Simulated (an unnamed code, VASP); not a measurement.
## Cross-check of Al2O3 between VASP and the unnamed code

Wanted: the spread between two codes on one cell, functional and k mesh. The cell is taken from a series of runs on this material, whose earlier steps may have relaxed, scaled, displaced or heated it; both programs get it as it stands.

Program: the unnamed code. Level of theory: plane waves, with VASP 6.6.1 beside it; PBEsol. Results are calculated unless marked as measured.

### Step 1. Starting point

The structure is trigonal, space group R-3 (No. 148). Conventional cell: a = 4.814 Å, b = 4.814 Å, c = 13.444 Å, α = 90.00°, β = 90.00°, γ = 120.00°. Nearest to Al lie 6 O at 1.92 Å. Al has 6 O at 1.84 to 2.01 Å nearest. O has 4 Al at 1.84 to 2.01 Å nearest. Farther neighbours and most contacts between anions are not listed.

### Step 2. The unnamed code: relaxation of cell and atoms, PBEsol

The unnamed code runs on its PAW soft_1 files.

The relaxed volume is the usual yardstick between codes: in a stiff, nearly cubic crystal its relative difference is about their pressure difference at one cell divided by the bulk modulus.

File input.yaml:

```yaml
crystal:
  lattice:
    - [2.4068207671, 1.3895786178, 4.4811969221]
    - [-2.4068207671, 1.3895786178, 4.4811969221]
    - [0.0, -2.7791572355, 4.4811969221]
  atoms:
    - { symbol: Al, position: [0.0, 0.0, 0.0] }
    - { symbol: Al, position: [0.5, 0.5, 0.5] }
    - { symbol: Al, position: [0.6932158034, 0.6932158034, 0.6932158034] }
    - { symbol: Al, position: [0.3067841966, 0.3067841966, 0.3067841966] }
    - { symbol: O, position: [0.3956810113, 0.108403733, 0.7208035715] }
    - { symbol: O, position: [0.891596267, 0.2791964285, 0.6043189887] }
    - { symbol: O, position: [0.2791964285, 0.6043189887, 0.891596267] }
    - { symbol: O, position: [0.7208035715, 0.3956810113, 0.108403733] }
    - { symbol: O, position: [0.108403733, 0.7208035715, 0.3956810113] }
    - { symbol: O, position: [0.6043189887, 0.891596267, 0.2791964285] }
kpoints:
  mp_grid: { grid: [6, 6, 6] }
hamiltonian:
  xc: pbesol
  pseudopotentials: { kind: paw, paw: { folder: soft_1 }, xc_functional: pbe }
scf:
  occupations: { method: fixed }
output:
  forces: true
  stress: true
  eigenvalues: true
basis:
  ecutwfc: 600.0
relax:
  adjacent_minimum: "off"
  f_tol: 0.001
  max_steps: 60
  cell: { stress_tol: 0.01 }
```

The run is started by

```sh
$ dft run input.yaml --threads 8 --pin off --max-ram 16384MiB --backend cpu --events-out ev --progress --plain --runs-dir out
```

Numbers of over 12 decimals in the logs are rounded to 6 here.

The program printed:

```text
Engine: dft, aarch64-unknown-linux-gnu
Pseudopotentials: kind: paw
Pseudopotential: Al, paw, valence charge 3, recommended cutoff 420 eV (normal), soft_1/Al.paw
Pseudopotential: O, paw, valence charge 6, recommended cutoff 420 eV (normal), soft_1/O.paw
Functional definition: PBEsol
  exchange = pbesol_x
  correlation = pbesol_c
Crystal: 10 atoms, lattice volume = 89.923 Å³
Basis set: ecut = 600 eV, 2987 PW (Γ), exchange–correlation on 90×90×90 points (8 copies of the dense FFT grid, shifted against one another)
Bands: 34, of which v1, the nominal top of the filled ones, is band 24 counted from 1 (23 counted from 0)
Symmetry: 6 space group operations
Space group: R-3 (ITA 148), of the structure as read, at distance tolerance 4.5e-5 Å
k-points: 40 of 216
Non-local potential: Al, projectors of the file, l = 0: 2, l = 1: 2, l = 2: 1
Non-local potential: O, projectors of the file, l = 0: 2, l = 1: 2, l = 2: 1
PAW form: soft (Blöchl's): semilocal exchange-correlation on the pseudo side does not see the compensation charge
PAW frozen core: Al, regenerated for the run's functional, and the local potential with it (the file was generated under x = pbe(κ = 0.804, μ = 0.219515), c = pbe(β = 0.066725))
PAW frozen core: O, regenerated for the run's functional, and the local potential with it (the file was generated under x = pbe(κ = 0.804, μ = 0.219515), c = pbe(β = 0.066725))
PAW one-centre angular grid: Al, 110 points (default); XC on 64 Gauss nodes
PAW one-centre angular grid: O, 110 points (default); XC on 64 Gauss nodes
Initial density: superposition of atomic densities (chi_scale 0.1, normalization cell, long waves kept (reshape's long-wave potential 0.01 eV rms))
Initial wavefunctions: pseudopotential atomic-orbital guess
Functional: x = pbesol(κ = 0.804, μ = 0.123457), c = pbesol(β = 0.046)
SCF iter   1: F=—  HF=-5481.568711 eV  |F-HF|=—  |Δ(HF+E_count)|=         —  Δρ=1.14e-1  dr2=1.15e1  ethr=3.10e-3  ⟨swp⟩=5.2  Hψ=5301  notcnv=0  defer=285
preconditioner: auto → Resta (q_TF=auto, 2.457 Å⁻¹)  ε∞=3.3  [insulator: Δε(μ)=6.887 eV  Ē_g=18.050 eV  n_scr=20 (ndim 8)  ℏωp=27.1 eV  f_vac=0.000  ε∞_Penn≈3.3]
SCF iter   2: F=—  HF=-5478.446961 eV  |F-HF|=—  |Δ(HF+E_count)|=    3.12e0  Δρ=4.12e-2  dr2=9.12e-1  ethr=3.10e-3  ⟨swp⟩=3.0  Hψ=2976  notcnv=0  defer=303
SCF iter   3: F=—  HF=-5478.236258 eV  |F-HF|=—  |Δ(HF+E_count)|=   2.11e-1  Δρ=1.97e-2  dr2=2.37e-1  ethr=1.90e-3  ⟨swp⟩=2.0  Hψ=1298  notcnv=0  defer=318
SCF iter   4: F=—  HF=-5478.193771 eV  |F-HF|=—  |Δ(HF+E_count)|=   4.25e-2  Δρ=1.73e-3  dr2=2.17e-3  ethr=4.93e-4  ⟨swp⟩=3.0  Hψ=2017  notcnv=0  defer=319
SCF iter   5: F=—  HF=-5478.195448 eV  |F-HF|=—  |Δ(HF+E_count)|=   1.68e-3  Δρ=4.11e-4  dr2=1.46e-4  ethr=4.53e-6  ⟨swp⟩=2.7  Hψ=1991  notcnv=0  defer=320
SCF iter   6: F=—  HF=-5478.195573 eV  |F-HF|=—  |Δ(HF+E_count)|=   1.24e-4  Δρ=8.69e-5  dr2=8.21e-6  ethr=3.05e-7  ⟨swp⟩=2.0  Hψ=2015  notcnv=0  defer=320
SCF iter   7: F=—  HF=-5478.195666 eV  |F-HF|=—  |Δ(HF+E_count)|=   9.35e-5  Δρ=1.91e-5  dr2=3.12e-7  ethr=1.71e-8  ⟨swp⟩=2.0  Hψ=2044  notcnv=0  defer=258
SCF iter   8: F=-5478.195666 eV  HF=-5478.195666 eV  |F-HF|=1.47e-9  |Δ(HF+E_count)|=   3.81e-8  Δρ=1.76e-6  dr2=2.05e-9  ethr=2.08e-10  ⟨swp⟩=15.6  Hψ=8914  notcnv=0
SCF 1 converged in 8 iterations: F = -5478.195666 eV  dr2 = 2.05e-9
  greatest PAW one-centre occupation: 0.857 electrons in one spin orbital (limit 2), on the O atom at site 9 (counted from 0), in its partial waves of l = 0
relax step   1: F+E_penalty+E_count = -5478.19566604 eV  Δ(F+E_penalty+E_count) = +0.000e0 eV  max|allowed force component| = 1.163e-3 eV/Å  Δτ_max = 0.0000 Å  P = +0.003 GPa  Ω = 89.923 Å³  (8 SCF iters, dr2 threshold 1.00e-7 eV, accepted)
[...]
relax step   2: F+E_penalty+E_count = -5478.19566621 eV  Δ(F+E_penalty+E_count) = -1.748e-7 eV  max|allowed force component| = 8.373e-4 eV/Å  Δτ_max = 0.0000 Å  P = +0.002 GPa  Ω = 89.926 Å³  energy of the carried Pulay correction = -1.934e-7 eV  (4 SCF iters, dr2 threshold 3.15e-10 eV, accepted)
[...]
relax step   3: F+E_penalty+E_count = -5478.19566645 eV  Δ(F+E_penalty+E_count) = -2.369e-7 eV  max|allowed force component| = 8.408e-4 eV/Å  Δτ_max = 0.0000 Å  P = +0.002 GPa  Ω = 89.926 Å³  stress off target by 2.21e-3 GPa  SCF on the basis re-selected at this cell (its energy is not comparable with the rows above)  (5 SCF iters)
basis re-selected at this cell: Δ(F+E_penalty+E_count) = -2.369e-7 eV, ΔP = +0.000 GPa vs the last step (what re-selecting the basis moved, of the pressure what is left beyond the Pulay correction that the steps carried, after the strain that the cell walked since its last selection, with what the two solves' SCF thresholds leave and, on support functions, any second-order correction that the steps lacked; it is no m [...]
SCF converged after 5 iterations
Free energy (F): -5478.195666 eV
Harris-Foulkes:  -5478.195666 eV  (|F-HF|=1.82e-12)
Internal energy: -5478.195666 eV  (E = F + TS)
E sigma→0 (E₀):  -5478.195666 eV
Fermi energy:    6.705682 eV
--- Per-component energies (eV) ---
  E_band       = 21.725246
  E_kinetic    = 1134.805354
  E_local      = -2127.132625  (includes V_loc(G=0)·N_el)
  E_nonlocal   = 353.732528
  E_hartree    = 807.149208
  E_xc         = -584.583929
  E_vxc        = -676.172876  (∫ρ·V_xc dr)
  E_paw        = -2772.071276  (= ΣΔE_a)
  E_vpaw       = -277.806825  (= ΣTr[D̂ρ^β])
  E_aug_tail   = 0.001179  (compensation charges beyond the density's cutoff)
  E_ewald      = -2290.384390
  E_core_change = 0.288284  (= ΣΔE_core)
  E_smearing   = -0.000000  (= −TS)
  E_closure    = -0.000000  (closes the sum)
  Σ components = -5478.195666   (vs F -5478.195666, Δ=0.00e0)
--- Forces (eV/Å), atoms counted from 1 ---
  atom   1  Al     0.00000000     0.00000000    -0.00000000
  atom   2  Al     0.00000000     0.00000000     0.00000000
  atom   3  Al    -0.00000000    -0.00000000    -0.00084076
  atom   4  Al    -0.00000000     0.00000000     0.00084076
  atom   5  O      0.00022517    -0.00012002    -0.00063064
  atom   6  O      0.00021653     0.00013499     0.00063064
  atom   7  O      0.00000864    -0.00025501     0.00063064
  atom   8  O     -0.00000864     0.00025501    -0.00063064
  atom   9  O     -0.00021653    -0.00013499    -0.00063064
  atom  10  O     -0.00022517     0.00012002     0.00063064
  max |Σ_I F_I| component: 3.55e-18 eV/Å
--- Stress (GPa, compression-positive) ---
        0.002209      -0.000004      -0.000000
        0.000004       0.002209      -0.000000
       -0.000000      -0.000000       0.000208
  P = ⅓ Tr σ = 0.0015 GPa (0.015 kbar)
--- Band table (eV; the first three rows and the last of 40) ---
  k-point 0: bands = [... 20 lower, 5.9492, 6.6532, 6.6900, 6.6900, 12.5389, 15.4939, 17.3889, 18.1819, ... 6 higher]
  k-point 1: bands = [... 20 lower, 5.8181, 6.3703, 6.6414, 6.6826, 13.1516, 15.9081, 16.8589, 17.6760, ... 6 higher]
  k-point 2: bands = [... 20 lower, 5.8385, 6.0828, 6.5275, 6.5740, 14.4244, 16.2098, 16.4101, 16.8315, ... 6 higher]
  k-point 39: bands = [... 20 lower, 5.9166, 5.9166, 6.6416, 6.6416, 14.7716, 14.8677, 17.0728, 18.0521, ... 6 higher]
--- Relaxed structure (2 steps of the walk, 2 accepted, 1 SCFs on fresh bases) ---
  F+E_penalty+E_count = -5478.19566645 eV   max|allowed force component| = 8.408e-4 eV/Å   (the final SCF, on the basis selected at the relaxed cell)
  cell:  # Å, volume = 89.9255 Å³
    - [2.406804, 1.389569, 4.481369]
    - [-2.406804, 1.389569, 4.481369]
    - [0, -2.779138, 4.481369]
  atoms:
    - { symbol: Al, position: [0, 0, 0] }
    - { symbol: Al, position: [0.500000, 0.500000, 0.500000] }
    - { symbol: Al, position: [0.693215, 0.693215, 0.693215] }
    - { symbol: Al, position: [0.306785, 0.306785, 0.306785] }
    - { symbol: O, position: [0.395679, 0.108405, 0.720795] }
    - { symbol: O, position: [0.891595, 0.279205, 0.604321] }
    - { symbol: O, position: [0.279205, 0.604321, 0.891595] }
    - { symbol: O, position: [0.720795, 0.395679, 0.108405] }
    - { symbol: O, position: [0.108405, 0.720795, 0.395679] }
    - { symbol: O, position: [0.604321, 0.891595, 0.279205] }
```

Run time: 5 s. Hardware: 8 threads of Arm Neoverse V1, shared host; peak memory 0.68 GiB.

Reading the cycles: dr2 is the Hartree energy of the density residual (eV), the measure of convergence; HF is the Harris–Foulkes estimate of the energy, which meets the free energy F at convergence.

(Part 1 of 2 ends here.)

[Lines on the potential files, build, host, timing and source positions are cut from VASP's logs without a mark.]

[Logs are printed without paths, hosts, clocks, repeated set-up lines and the standing remarks that a program may print on its own settings, such as how far it seeks lower states.]

[Hosts, paths, dates, database ids (printed as entryN), source tags and the programs' standing remarks are cut or masked in the printed files.]

[VASP runs that did not converge can be left out without a line of their own.]
